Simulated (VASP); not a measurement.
**B2O3: Born charges and dielectric tensor with LDA**

Crystal: B2O3.

```xyz
10
Lattice="3.9087 -2.3092 0.0000 3.9087 2.3092 0.0000 0.0000 0.0000 4.1334" Properties=species:S:1:pos:R:3 pbc="T T T"
B     1.2899    0.7364    2.3469
B     6.5274   -0.7364    0.2802
B     1.2899   -0.7364    0.2802
B     6.5274    0.7364    2.3469
O     3.9087   -1.1772    2.0675
O     3.9087    1.1772    0.0008
O     6.1821   -0.6018    1.7295
O     1.6352    0.6018    3.7962
O     6.1821    0.6018    3.7962
O     1.6352   -0.6018    1.7295
```

The cell is a database's computed one.

```yaml
Program: VASP 6.6.1
Task: Born charges and dielectric tensor
Functional: LDA
Potentials_or_basis: VASP PAW LDA potentials, release 64 (B, O)
Cutoff: 600 eV
k_mesh: 6 × 6 × 6
Occupations: gaussian, width 0.02 eV
Spin: no spin polarisation
Further_INCAR_settings: ALGO = Normal; EDIFF = 1e-08; IBRION = 8; NSW = 1
```

```yaml
Band_gap_on_the_k_mesh: 8.38 eV, indirect (least direct gap 8.68 eV)
Electronic_dielectric_tensor_diagonal: 3.11, 2.96, 3.01
Born_charges_mean_of_the_diagonal: B +2.58; O -1.72 e
Highest_phonon_frequency_at_Γ_LO-TO_splitting_left_out: 1242 cm⁻¹
```

Levels at points of the mesh, in eV from the valence-band top:
| k point | band 20 | band 21 | band 22 | band 23 | band 24 | band 25 | band 26 | band 27 | band 28 | band 29 |
| --- | --- | --- | --- | --- | --- | --- | --- | --- | --- | --- |
| (0.00, 0.00, 0.00) | -1.45 | -1.45 | -0.66 | -0.32 | -0.30 | 8.38 | 8.90 | 9.43 | 10.28 | 10.48 |
| (0.50, 0.00, 0.00) | -1.72 | -1.44 | -0.82 | -0.47 | -0.24 | 9.40 | 9.49 | 9.54 | 10.29 | 11.66 |
| (0.50, 0.50, 0.00) | -1.12 | -0.93 | -0.81 | -0.78 | -0.46 | 8.96 | 9.33 | 9.49 | 10.05 | 10.44 |
| (0.00, 0.00, 0.50) | -1.61 | -0.85 | -0.85 | -0.05 | -0.05 | 8.80 | 8.80 | 10.44 | 10.44 | 10.89 |
| (0.50, 0.00, 0.50) | -2.37 | -0.58 | -0.58 | -0.36 | -0.36 | 9.29 | 9.29 | 10.12 | 10.12 | 10.94 |
| (0.50, 0.50, 0.50) | -1.62 | -1.30 | -1.30 | -0.55 | -0.55 | 9.18 | 9.18 | 9.41 | 9.41 | 11.75 |

Phonon frequencies in cm⁻¹ (negative: imaginary):
| q point | frequencies |
| --- | --- |
| (0.000, 0.000, 0.000) | 0 0 0 285 297 327 380 443 515 544 573 584 664 695 701 761 796 803 837 847 863 864 900 938 981 1039 1101 1176 1242 1242 |

Electronic dielectric tensor:
```
3.11 0.00 0.00
0.00 2.96 0.00
0.00 0.00 3.01
```

Born effective charge tensors (e):
atom 1, B
```
 2.88 -0.18  0.11
 0.14  2.39 -0.05
-0.05 -0.02  2.46
```
atom 2, B
```
 2.88 -0.18 -0.11
 0.14  2.39  0.05
 0.05  0.02  2.46
```
atom 3, B
```
 2.88  0.18  0.11
-0.14  2.39  0.05
-0.05  0.02  2.46
```
atom 4, B
```
 2.88  0.18 -0.11
-0.14  2.39 -0.05
 0.05 -0.02  2.46
```
atom 5, O
```
-2.96  0.00  0.00
 0.00 -1.11  0.04
 0.00  0.02 -1.09
```
atom 6, O
```
-2.96  0.00  0.00
 0.00 -1.11 -0.04
 0.00 -0.02 -1.09
```
atom 7, O
```
-1.40 -0.50  0.39
-0.51 -1.84 -0.10
 0.24 -0.16 -1.91
```
atom 8, O
```
-1.40 -0.50 -0.39
-0.51 -1.84  0.10
-0.24  0.16 -1.91
```
atom 9, O
```
-1.40  0.50  0.39
 0.51 -1.84  0.10
 0.24  0.16 -1.91
```
atom 10, O
```
-1.40  0.50 -0.39
 0.51 -1.84 -0.10
-0.24 -0.16 -1.91
```

It took 75 min on 1 thread of Intel(R) Xeon(R) Platinum 8488C (Sapphire Rapids), with other jobs on the host, peak memory 0.73 GiB.

A k mesh can miss the band edges. Expect the measured gap to be larger: semilocal functionals such as LDA lack the derivative discontinuity.
